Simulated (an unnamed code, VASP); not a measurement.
# BAs: VASP beside the unnamed code

Wanted: the spread between two codes on one cell, functional and k mesh. The cell is taken from a series of runs on this material, whose earlier steps may have relaxed, scaled, displaced or heated it; both programs get it as it stands.

Calculated with the unnamed code; plane waves, with VASP 6.6.1 beside it; PBE.

### Step 1. The structure

Symmetry: I-4m2, No. 119, tetragonal system. Conventional cell: a = 3.415 Å, b = 3.415 Å, c = 4.713 Å, α = 90.00°, β = 90.00°, γ = 90.00°. B has 4 As at 2.07 Å nearest. As has 4 B at 2.07 Å nearest. Farther neighbours are not listed.

Structure file:

```cif
data_structure
_symmetry_space_group_name_H-M 'I-4m2'
_symmetry_Int_Tables_number 119
_cell_length_a 3.4147
_cell_length_b 3.4147
_cell_length_c 4.7131
_cell_angle_alpha 90.000
_cell_angle_beta 90.000
_cell_angle_gamma 90.000
_cell_volume 54.96
loop_
_atom_site_label
_atom_site_type_symbol
_atom_site_symmetry_multiplicity
_atom_site_Wyckoff_symbol
_atom_site_fract_x
_atom_site_fract_y
_atom_site_fract_z
_atom_site_occupancy
B1 B 2 a 0.00000 0.00000 0.00000 1
As1 As 2 d 0.50000 0.00000 0.25000 1
```

### Step 2. The unnamed code: zone-centre phonons, PBE

The unnamed code runs on its PAW soft_1 files.

Second derivatives magnify differences that forces hide, and they need a tight electronic threshold.

Contents of input.yaml:

```yaml
crystal:
  lattice:
    - [0.0, 2.4145540213, 2.3565707312]
    - [2.4145540213, 0.0, 2.3565707312]
    - [2.4145540213, 2.4145540213, 0.0]
  atoms:
    - { symbol: B, position: [0.0, 0.0, 0.0] }
    - { symbol: As, position: [0.75, 0.75, 0.75] }
kpoints:
  mp_grid: { grid: [12, 12, 12] }
hamiltonian:
  xc: pbe
  pseudopotentials: { kind: paw, paw: { folder: soft_1 } }
scf:
  occupations: { method: fixed }
output:
  eigenvalues: true
phonons:
  method: dfpt
  dielectric: true
  rigid_motions: translations
```

Started as:

```bash
$ dft run input.yaml --threads 4 --pin off --max-ram 10240MiB --backend cpu --events-out ev --progress --plain --runs-dir out
```

Numbers of over 12 decimals in the logs are rounded to 6 here.

What it wrote:

```text
Engine: dft, aarch64-unknown-linux-gnu
Pseudopotentials: kind: paw
Pseudopotential: B, paw, valence charge 3, recommended cutoff 420 eV (normal), soft_1/B.paw
Pseudopotential: As, paw, valence charge 15, recommended cutoff 420 eV (normal), soft_1/As.paw
Functional definition: PBE
  parameter kappa = 0.804
  parameter beta = 0.066725
  exchange = pbe_x(kappa = kappa, mu = beta*pi^2/3)
  correlation = pbe_c(beta = beta)
Crystal: 2 atoms, lattice volume = 27.478 Å³
Basis set: ecut = 420 eV, 535 PW (Γ), exchange–correlation on 48×48×48 points (8 copies of the dense FFT grid, shifted against one another)
Bands: 13, of which v1, the nominal top of the filled ones, is band 9 counted from 1 (8 counted from 0)
Symmetry: 8 space group operations
k-points: 868 of 1728 (irreducible under 1 space group operation, time reversal used)
Non-local potential: B, projectors of the file, l = 0: 2, l = 1: 2, l = 2: 1
Non-local potential: As, projectors of the file, l = 0: 2, l = 1: 2, l = 2: 3, l = 3: 1
PAW form: soft (Blöchl's): semilocal exchange-correlation on the pseudo side does not see the compensation charge
PAW one-centre angular grid: B, 110 points (default); XC on 64 Gauss nodes
PAW one-centre angular grid: As, 590 points (default); XC on 64 Gauss nodes
Initial density: superposition of atomic densities (chi_scale 0.1, normalization cell, long waves kept (reshape's long-wave potential 0.00 eV rms))
Initial wavefunctions: pseudopotential atomic-orbital guess
Functional: x = pbe(κ = 0.804, μ = 0.219515), c = pbe(β = 0.066725)
SCF iter   1: F=—  HF=-5012.725086 eV  |F-HF|=—  |Δ(HF+E_count)|=         —  Δρ=7.69e-2  dr2=2.11e0  ethr=3.10e-3  ⟨swp⟩=4.3  Hψ=57382  notcnv=0  defer=1078
preconditioner: auto → none  [insulator: Δε(μ)=1.387 eV  Ē_g=12.370 eV  n_scr=8 (ndim 8)  ℏωp=20.0 eV  f_vac=0.000  ε∞_Penn≈3.6]
SCF iter   2: F=—  HF=-5012.134965 eV  |F-HF|=—  |Δ(HF+E_count)|=   5.90e-1  Δρ=2.56e-2  dr2=1.57e-1  ethr=3.10e-3  ⟨swp⟩=2.5  Hψ=24609  notcnv=0  defer=1347
SCF iter   3: F=—  HF=-5012.104271 eV  |F-HF|=—  |Δ(HF+E_count)|=   3.07e-2  Δρ=1.12e-2  dr2=2.31e-2  ethr=8.72e-4  ⟨swp⟩=2.5  Hψ=17817  notcnv=0  defer=1672
SCF iter   4: F=—  HF=-5012.104088 eV  |F-HF|=—  |Δ(HF+E_count)|=   1.82e-4  Δρ=4.45e-3  dr2=4.26e-3  ethr=1.28e-4  ⟨swp⟩=2.9  Hψ=18489  notcnv=0  defer=1716
SCF iter   5: F=—  HF=-5012.103355 eV  |F-HF|=—  |Δ(HF+E_count)|=   7.33e-4  Δρ=9.69e-4  dr2=1.87e-4  ethr=2.36e-5  ⟨swp⟩=3.0  Hψ=20828  notcnv=0  defer=1734
SCF iter   6: F=—  HF=-5012.103373 eV  |F-HF|=—  |Δ(HF+E_count)|=   1.75e-5  Δρ=1.17e-4  dr2=2.54e-6  ethr=1.04e-6  ⟨swp⟩=3.0  Hψ=20747  notcnv=0  defer=1713
SCF iter   7: F=—  HF=-5012.103375 eV  |F-HF|=—  |Δ(HF+E_count)|=   2.15e-6  Δρ=7.64e-6  dr2=1.15e-8  ethr=1.41e-8  ⟨swp⟩=2.0  Hψ=14766  notcnv=0  defer=4
SCF iter   8: F=—  HF=-5012.103375 eV  |F-HF|=—  |Δ(HF+E_count)|=   5.08e-8  Δρ=5.09e-7  dr2=6.22e-11  ethr=1.00e-12  ⟨swp⟩=5.6  Hψ=68488  notcnv=0
SCF iter   9: F=-5012.103375 eV  HF=-5012.103375 eV  |F-HF|=1.82e-12  |Δ(HF+E_count)|=  2.73e-11  Δρ=5.93e-8  dr2=8.15e-13  ethr=1.00e-12  ⟨swp⟩=6.0  Hψ=48166  notcnv=0
SCF 1 converged in 9 iterations: F = -5012.103375 eV  dr2 = 8.15e-13
  greatest PAW one-centre occupation: 0.999 electrons in one spin orbital (limit 2), on the As atom at site 1 (counted from 0), in its partial waves of l = 2
NSCF: frozen V_eff on 3 k-points
DFPT response loops at Γ: preconditioner auto → none (the input reference at scf.mixing.eps_inf says where Resta's filter doesn't serve); β = 0.50; Broyden in place of MSR1
── the response to a field inside a basis, on 12×12×12 k-points: an SCF that follows is theirs, and a resumed run solves both again ──
Bands: 10, of which v1, the nominal top of the filled ones, is band 9 counted from 1 (8 counted from 0)
k-points: 468 of 1728 (irreducible under 2 space group operations, time reversal used)
Initial density: handed on by an earlier stage of this run
Initial wavefunctions: pseudopotential atomic-orbital guess (no wavefunctions were taken with the density)
Eigensolver: Dense (468 Hₖ)
SCF iter   1: F=—  HF=-5012.103023 eV  |F-HF|=—  |Δ(HF+E_count)|=         —  Δρ=1.18e-4  dr2=9.01e-7  ethr=1.00e-1
preconditioner: auto → none  [insulator: Δε(μ)=1.033 eV  Ē_g=9.636 eV  n_scr=8 (ndim 8)  ℏωp=20.0 eV  f_vac=0.001  ε∞_Penn≈5.3]
SCF iter   2: F=—  HF=-5012.103024 eV  |F-HF|=—  |Δ(HF+E_count)|=   1.08e-6  Δρ=6.38e-5  dr2=2.98e-7  ethr=5.00e-9
SCF iter   3: F=-5012.103025 eV  HF=-5012.103025 eV  |F-HF|=2.03e-8  |Δ(HF+E_count)|=   4.58e-7  Δρ=1.23e-5  dr2=2.44e-8  ethr=1.65e-9
SCF 1 converged in 3 iterations: F = -5012.103025 eV  dr2 = 2.44e-8
DFPT response loops at Γ: mixed as the last ones told, above
SCF converged after 9 iterations
Free energy (F): -5012.103375 eV
Harris-Foulkes:  -5012.103375 eV  (|F-HF|=1.82e-12)
Internal energy: -5012.103375 eV  (E = F + TS)
E sigma→0 (E₀):  -5012.103375 eV
Fermi energy:    10.725219 eV
--- Per-component energies (eV) ---
  E_band       = -219.956064
  E_kinetic    = 146.539664
  E_local      = -1961.763517  (includes V_loc(G=0)·N_el)
  E_nonlocal   = -384.207184
  E_hartree    = 1104.088353
  E_xc         = -103.235454
  E_vxc        = -112.486549  (∫ρ·V_xc dr)
  E_paw        = -2092.425809  (= ΣΔE_a)
  E_vpaw       = -116.215161  (= ΣTr[D̂ρ^β])
  E_aug_tail   = -0.000000  (compensation charges beyond the density's cutoff)
  E_ewald      = -1721.099428
  E_smearing   = -0.000000  (= −TS)
  E_closure    = -0.000000  (closes the sum)
  Σ components = -5012.103375   (vs F -5012.103375, Δ=0.00e0)
--- Band table (eV; the first three rows and the last of 868) ---
  k-point 0: bands = [... 5 lower, -4.7528, 10.4969, 10.4969, 10.7252, 13.7408, 13.8986, 13.8986, 15.1308]
  k-point 1: bands = [... 5 lower, -4.6396, 9.5298, 10.2765, 10.4456, 13.9217, 14.1366, 14.1783, 15.7776]
  k-point 2: bands = [... 5 lower, -4.3036, 7.6297, 9.8056, 9.9931, 13.8139, 14.7126, 14.7519, 17.1420]
  k-point 867: bands = [... 5 lower, -1.9140, 1.8561, 8.6276, 8.9072, 13.1817, 15.2581, 15.4898, 19.4458]
--- Phonons (Γ-DFPT): 4 representative perturbations + reference, on 868 of 1728 k-points (Σ response iterations 13) ---
  k mesh reduced under 1 symmetry operation, with k and −k counted as one. Each operation leaves every solved perturbation unchanged. A smaller set is not considered because the run solves the response to a homogeneous field
  ASR residual: 3.903e-5 → 0.000e0 eV/Å²; symmetrization residual: 1.787e-6 eV/Å²
  ASR residual per site (eV/Å²): 3.90e-5 6.46e-6
  Γ frequencies (cm⁻¹): 0.00 0.00 0.00 684.31 684.31 685.92
  ε∞ (high-frequency dielectric tensor):
        9.961782     0.000000     0.000000
        0.000000     9.961782     0.000000
        0.000000     0.000000     9.547080
  ε⁰ (static dielectric tensor: ions relaxed, cell fixed):
       10.048381    -0.000000     0.000000
       -0.000000    10.048381     0.000000
        0.000000     0.000000     9.647037
  ε⁰ − ε∞ (ionic part):
        0.086599    -0.000000     0.000000
       -0.000000     0.086599     0.000000
        0.000000     0.000000     0.099957
  softest optical mode at Γ: 684.31 cm⁻¹; the repairs (sum rule, projections) moved no ω² at Γ by more than (1.12 cm⁻¹)²
  Born effective charges Z* (e; rows j = field, columns β = displacement):
    site 0:
        -0.46253    0.00000   -0.00000
         0.00000   -0.46253   -0.00000
         0.00000   -0.00000   -0.49809
    site 1:
         0.46253   -0.00000    0.00000
         0.00000    0.46253    0.00000
        -0.00000    0.00000    0.49809
  Z* charge neutrality: 3.091e-4 e pre-enforcement
  solved inside a basis spanned on kpoints, on 12×12×12 k-points, its susceptibility summed on 16×16×16: ε∞ is read to err by 2.8e-2, Z* by 1.6e-2 e (field_mesh: kpoints solves on kpoints); Z* is corrected for what the basis lacks
  optical modes at Γ without the LO–TO term, one row a degenerate level:
      ω (cm⁻¹)  modes    IR ((D/Å)²/amu)
        684.31      2             1.0449
        685.92      1             0.6059
  optical modes at Γ + LO–TO along q̂ = [1.0000, 0.0000, 0.0000]:
      ω (cm⁻¹)  modes    IR ((D/Å)²/amu)
        684.31      1             0.5225
        685.92      1             0.6059
        687.28      1             0.5225
  optical modes at Γ + LO–TO along q̂ = [0.0000, 1.0000, 0.0000]:
      ω (cm⁻¹)  modes    IR ((D/Å)²/amu)
        684.31      1             0.5225
        685.92      1             0.6059
        687.28      1             0.5225
  optical modes at Γ + LO–TO along q̂ = [0.0000, 0.0000, 1.0000]:
      ω (cm⁻¹)  modes    IR ((D/Å)²/amu)
        684.31      2             1.0449
        689.51      1             0.6059
```

It took 64 s on 4 threads of Arm Neoverse V2, shared host; peak memory 1.4 GiB.

(Continued in part 2 of 2.)

[Lines on the potential files, build, host, timing and source positions are cut from VASP's logs without a mark.]

[Logs are printed without paths, hosts, clocks, repeated set-up lines and the standing remarks that a program may print on its own settings, such as how far it seeks lower states.]

[Hosts, paths, dates, database ids (printed as entryN), source tags and the programs' standing remarks are cut or masked in the printed files.]

[VASP runs that did not converge can be left out without a line of their own.]
